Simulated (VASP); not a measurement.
# BaTe (Fm-3m) in VASP: further runs

One crystal, BaTe, is run at these levels: r2SCAN; tasks: single point, relaxation of cell and atoms.

Everything below comes from runs of VASP 6.6.1. Logs are shortened: lines on timing, memory, paths and dates and some standing lists are left out, and cuts for length are marked.

### 1 The structure

Symmetry: Fm-3m, No. 225, cubic system. The conventional cell has a = 7.063 Å, b = 7.063 Å, c = 7.063 Å, α = 90.00°, β = 90.00°, γ = 90.00°. Ba (site symmetry m-3m) has 6 Te at 3.53 Å as nearest neighbours. Te (site symmetry m-3m) is surrounded by 6 Ba at 3.53 Å.

### 2 Single point, r2SCAN

Contents of POSCAR:

```
BaTe
1.0
    0.0000000000      3.5316751493      3.5316751493
    3.5316751493      0.0000000000      3.5316751493
    3.5316751493      3.5316751493      0.0000000000
Ba Te
1 1
Direct
    0.0000000000      0.0000000000      0.0000000000
    0.5000000000      0.5000000000      0.5000000000
```

Contents of INCAR.step1:

```
ALGO = Normal ; EDIFF = 1E-4
ENCUT = 520 ; GGA = PE
ISMEAR = 0 ; LASPH = True
LCHARG = False ; LREAL = False
LWAVE = True ; NBANDS = 15
NELM = 60 ; PREC = Accurate
SIGMA = 0.02
```

Contents of INCAR.step2:

```
ALGO = Normal ; EDIFF = 1E-7
ENCUT = 520 ; ISIF = 2
ISMEAR = 0 ; ISTART = 1
LASPH = True ; LCHARG = False
LMIXTAU = True ; LREAL = False
LWAVE = False ; METAGGA = R2SCAN
NBANDS = 15 ; NELM = 60
PREC = Accurate ; SIGMA = 0.02
```

Contents of KPOINTS:

```
k-points
0
Gamma
  6 6 6
```

Potentials or basis: VASP PAW PBE potentials, release 64 (Ba_sv, Te).

The run is started by

```bash
$ cat potpaw_PBE.64/Ba_sv/POTCAR potpaw_PBE.64/Te/POTCAR > POTCAR
$ cp INCAR.step1 INCAR
$ mpirun -np 1 vasp_std > vasp.out
$ cp INCAR.step2 INCAR
$ mpirun -np 1 vasp_std > vasp.out
```

OUTCAR:

```text
EDIFF = 1E-7
   ENCUT = 520
   ISIF = 2
   ISMEAR = 0
   ISTART = 1
   LASPH = True
   LREAL = False
   METAGGA = R2SCAN
   NELM = 60
   PREC = Accurate

 ion  position               nearest neighbor table
   1  0.000  0.000  0.000-   2 3.53   2 3.53   2 3.53   2 3.53   2 3.53   2 3.53
   2  0.500  0.500  0.500-   1 3.53   1 3.53   1 3.53   1 3.53   1 3.53   1 3.53

  LATTYP: Found a face centered cubic cell.
 ALAT       =     7.0633502986

  Lattice vectors:

 A1 = (   0.0000000000,   3.5316751493,   3.5316751493)
 A2 = (   3.5316751493,   0.0000000000,   3.5316751493)
 A3 = (   3.5316751493,   3.5316751493,   0.0000000000)

Analysis of symmetry for initial positions (statically):
=====================================================================
 Subroutine PRICEL returns:
 Original cell was already a primitive cell.

 Routine SETGRP: Setting up the symmetry group for a
 face centered cubic supercell.

 Subroutine GETGRP returns: Found 48 space group operations
 (whereof 48 operations were pure point group operations)
 out of a pool of 48 trial point group operations.

The static configuration has the point symmetry O_h .

Analysis of symmetry for dynamics (positions and initial velocities):
=====================================================================
 Subroutine PRICEL returns:
 Original cell was already a primitive cell.

 Routine SETGRP: Setting up the symmetry group for a
 face centered cubic supercell.

 Subroutine GETGRP returns: Found 48 space group operations
 (whereof 48 operations were pure point group operations)
 out of a pool of 48 trial point group operations.

The dynamic configuration has the point symmetry O_h .

 Subroutine INISYM returns: Found 48 space group operations
 (whereof 48 operations are pure point group operations),
 and found     1 'primitive' translations

----------------------------------------------------------------------------------------

                                     Primitive cell

  volume of cell :      88.0993

  direct lattice vectors                    reciprocal lattice vectors
     0.000000000  3.531675149  3.531675149    -0.141575875  0.141575875  0.141575875
     3.531675149  0.000000000  3.531675149     0.141575875 -0.141575875  0.141575875
     3.531675149  3.531675149  0.000000000     0.141575875  0.141575875 -0.141575875

  length of vectors
     4.994542894  4.994542894  4.994542894     0.245216609  0.245216609  0.245216609

  position of ions in fractional coordinates (direct lattice)
     0.000000000  0.000000000  0.000000000
     0.500000000  0.500000000  0.500000000

  ion indices of the primitive-cell ions
   primitive index   ion index
                 1           1
                 2           2

----------------------------------------------------------------------------------------

 KPOINTS: k-points

Automatic generation of k-mesh.
 Grid dimensions read from file:
 generate k-points for:    6    6    6

 Generating k-lattice:

  Cartesian coordinates                     Fractional coordinates (reciprocal lattice)
    -0.023595979  0.023595979  0.023595979     0.166666667  0.000000000  0.000000000
     0.023595979 -0.023595979  0.023595979     0.000000000  0.166666667  0.000000000
     0.023595979  0.023595979 -0.023595979     0.000000000  0.000000000  0.166666667

  Length of vectors
     0.040869435  0.040869435  0.040869435

  Shift w.r.t. Gamma in fractional coordinates (k-lattice)
     0.000000000  0.000000000  0.000000000

 Subroutine IBZKPT returns following result:
 ===========================================

 Found     16 irreducible k-points:

 Following reciprocal coordinates:
            Coordinates               Weight
  0.000000  0.000000  0.000000      1.000000
  0.166667  0.000000  0.000000      8.000000
  0.333333  0.000000  0.000000      8.000000
  0.500000  0.000000  0.000000      4.000000
  0.166667  0.166667  0.000000      6.000000
  0.333333  0.166667  0.000000     24.000000
[... 8 lines left out ...]
 -0.333333  0.333333  0.166667     24.000000
 -0.333333  0.500000  0.166667     12.000000
   k-points           NKPTS =     16   k-points in BZ     NKDIM =     16   number of bands    NBANDS=     15
   number of dos      NEDOS =    301   number of ions     NIONS =      2
   total plane-waves  NPLWV =  64000
   dimension x,y,z NGX =    40 NGY =   40 NGZ =   40
   dimension x,y,z NGXF=    80 NGYF=   80 NGZF=   80
   ions per type =               1   1
   NGX,Y,Z   is equivalent  to a cutoff of  13.31, 13.31, 13.31 a.u.
   NGXF,Y,Z  is equivalent  to a cutoff of  26.63, 26.63, 26.63 a.u.
 SYSTEM =  unknown system
   PREC   = accura    normal or accurate (medium, high low for compatibility)
   ISTART =      1    job   : 0-new  1-cont  2-samecut
   ICHARG =      0    charge: 1-file 2-atom 10-const
   ISPIN  =      1    spin polarized calculation?
   LNONCOLLINEAR =      F non collinear calculations
   LSORBIT =      F    spin-orbit coupling
   LASPH  =      T    aspherical Exc in radial PAW
   ENCUT  =  520.0 eV  38.22 Ry    6.18 a.u.   9.29  9.29  9.29*2*pi/ulx,y,z
   NELM   =     60;   NELMIN=  2; NELMDL=  0     # of ELM steps
   EDIFF  = 0.1E-06   stopping-criterion for ELM
   LREAL  =      F    real-space projection
   EDIFFG = 0.1E-05   stopping-criterion for IOM
   NSW    =      0    number of steps for IOM
   IBRION =     -1    ionic relax: 0-MD 1-quasi-New 2-CG
   NFREE  =      0    steps in history (QN), initial steepest desc. (CG)
   ISIF   =      2    stress and relaxation
   ISYM   =      2    0-nonsym 1-usesym 2-fastsym
   POTIM  = 0.5000    time-step for ionic-motion
   TEBEG  =    0.0;   TEEND  =   0.0 temperature during run
   PSTRESS=    0.0 pullay stress
   NELECT =      16.0000    total number of electrons
   NUPDOWN=      -1.0000    fix difference up-down
   EMIN   =  10.00;   EMAX   =-10.00  energy-range for DOS
   EFERMI =   0.00;   METHOD = LEGACY
   ISMEAR =     0;   SIGMA  =   0.02  broadening in eV -4-tet -1-fermi 0-gaus
   EFERMI_NEDOS =   21; number of points for ismear=-14 and -15
   IALGO  =     38    algorithm
   IMIX   =      4    mixing-type and parameters
     AMIX     =   0.40;   BMIX     =  1.00
     AMIX_MAG =   1.60;   BMIX_MAG =  1.00
  volume/ion in A,a.u.               =      44.05       297.26
  Fermi-wavevector in a.u.,A,eV,Ry     =   0.927095  1.751955 11.694269  0.859504
  Thomas-Fermi vector in A             =   2.053128
   LORBIT       =      0    0 simple, 1 ext, 2 COOP (PROOUT), +10 PAW based schemes
   METAGGA = R2SCAN    functional components
   LHFCALC =     F    Hartree Fock is set to
   AEXX    =    0.0000 exact exchange contribution
   IVDW    =     0    specifies the selected vdW correction
   LEPSILON=     F    determine dielectric tensor
   LRPA    =     F    only Hartree local field effects (RPA)
 non-spin polarized calculation
 Gauss-broadening in eV      SIGMA  =   0.02
  energy-cutoff  :      520.00
  volume of cell :       88.10
 maximum number of plane-waves:      2421
 NGX is ok and might be reduce to    40
   NGX = 19   NGY = 19   NGZ = 19

 number of electron      16.0000000 magnetization

 Free energy of the ion-electron system (eV)
  ---------------------------------------------------
  ext. energy  EPLUGINS =         0.00000000
  ---------------------------------------------------
  free energy    TOTEN  =       -56.02829184 eV

  energy without entropy =      -56.02829184  energy(sigma->0) =      -56.02829184

 E-fermi :   2.0915     XC(G=0):  -8.5165

 val. band max:        1.8969452864   @ k =   0.0000   0.0000   0.0000
 cond. band min:       3.8271800720   @ k =   0.5000   0.5000   0.0000
 fundamental gap:      1.9302347856
 Fermi energy:         2.0915111923

 k-point     1 :       0.0000    0.0000    0.0000
  band No.  band energies     occupation
      1     -25.9859      2.00000
      2     -10.7078      2.00000
      3     -10.7078      2.00000
      4     -10.7078      2.00000
      5      -7.8576      2.00000
      6       1.8969      2.00000
      7       1.8969      2.00000
      8       1.8969      2.00000
      9       5.2543      0.00000
     10       5.2543      0.00000
     11       5.2543      0.00000
     12       5.3680      0.00000
     13       5.9138      0.00000
     14       5.9138      0.00000
     15       9.3877      0.00000

 k-point     2 :       0.1667    0.0000    0.0000
  band No.  band energies     occupation
      1     -25.9829      2.00000
      2     -10.8164      2.00000
      3     -10.7102      2.00000
      4     -10.7102      2.00000
      5      -7.6759      2.00000
      6       1.1563      2.00000
      7       1.5498      2.00000
      8       1.5498      2.00000
      9       5.3118      0.00000
     10       5.5942      0.00000
     11       5.5942      0.00000
     12       6.3802      0.00000
     13       6.6498      0.00000
     14       6.6498      0.00000
     15      10.2102      0.00000

 k-point     3 :       0.3333    0.0000    0.0000
  band No.  band energies     occupation
      1     -25.9769      2.00000
      2     -11.0063      2.00000
      3     -10.7149      2.00000
      4     -10.7149      2.00000
      5      -7.3279      2.00000
      6       0.1529      2.00000
      7       1.0358      2.00000
      8       1.0358      2.00000
      9       5.7322      0.00000
     10       6.4683      0.00000
     11       6.4683      0.00000
     12       7.6903      0.00000
     13       8.2872      0.00000
     14       8.2872      0.00000
     15      10.5203      0.00000
[... 199 lines left out ...]
 k-point    15 :      -0.3333    0.3333    0.1667
  band No.  band energies     occupation
      1     -25.9709      2.00000
      2     -10.9507      2.00000
      3     -10.8093      2.00000
      4     -10.7650      2.00000
      5      -7.3836      2.00000
      6       0.3802      2.00000
      7       0.9340      2.00000
      8       0.9767      2.00000
      9       5.9004      0.00000
     10       6.0210      0.00000
     11       7.7225      0.00000
     12       7.7435      0.00000
     13       7.8740      0.00000
     14       9.5991      0.00000
     15      10.5502      0.00000

 k-point    16 :      -0.3333    0.5000    0.1667
  band No.  band energies     occupation
      1     -25.9699      2.00000
      2     -10.8673      2.00000
      3     -10.8291      2.00000
      4     -10.8113      2.00000
      5      -7.5071      2.00000
      6       0.8400      2.00000
      7       0.8600      2.00000
      8       1.1632      2.00000
      9       4.8476      0.00000
     10       6.8673      0.00000
     11       7.1179      0.00000
     12       7.6969      0.00000
     13       8.0769      0.00000
     14       8.9148      0.00000
     15      10.4660      0.00000

------------------------ aborting loop because EDIFF is reached ----------------------------------------

  FORCE on cell =-STRESS in cart. coord.  units (eV):
  Direction    XX          YY          ZZ          XY          YZ          ZX
  --------------------------------------------------------------------------------------
  -------------------------------------------------------------------------------------
  Total        0.1729581      0.1729581      0.1729581      0.0000000      0.0000000      0.0000000
  in kB        3.1454237      3.1454237      3.1454237      0.0000000      0.0000000      0.0000000
  external PRESSURE =       3.1454237 kB  Pullay stress =       0.0000000 kB

 VOLUME and BASIS-vectors are now :
 -----------------------------------------------------------------------------
  energy-cutoff  :      520.00
  volume of cell :       88.10
      direct lattice vectors                 reciprocal lattice vectors
     0.000000000  3.531675149  3.531675149    -0.141575875  0.141575875  0.141575875
     3.531675149  0.000000000  3.531675149     0.141575875 -0.141575875  0.141575875
     3.531675149  3.531675149  0.000000000     0.141575875  0.141575875 -0.141575875

 POSITION                                       TOTAL-FORCE (eV/Angst)
 -----------------------------------------------------------------------------------
      0.00000      0.00000      0.00000         0.000000     -0.000000      0.000000
      3.53168      3.53168      3.53168        -0.000000      0.000000     -0.000000
 -----------------------------------------------------------------------------------
    total drift:                                0.000000     -0.000000     -0.000000

  FREE ENERGIE OF THE ION-ELECTRON SYSTEM (eV)
  ---------------------------------------------------
  free  energy   TOTEN  =       -56.0282918354 eV

  energy  without entropy=      -56.0282918354  energy(sigma->0) =      -56.02829184
```

It took 95 s on 1 thread of Intel Xeon Platinum 8488C (Sapphire Rapids), shared host; peak memory 0.25 GiB.

What came out:

```yaml
Free_energy: -56.0283 eV
Pressure: 0.3 GPa
Band_gap_on_the_k_mesh: 1.93 eV, indirect (least direct gap 2.32 eV)
```

Caveat: the PAW data sets were made with another functional, which shifts forces and pressure a little; spin-orbit coupling is left out, which moves the levels of the heavy elements. r2SCAN opens gaps a little over a GGA but as a rule still falls short of measured ones.

(Part 1 of 2 ends here.)
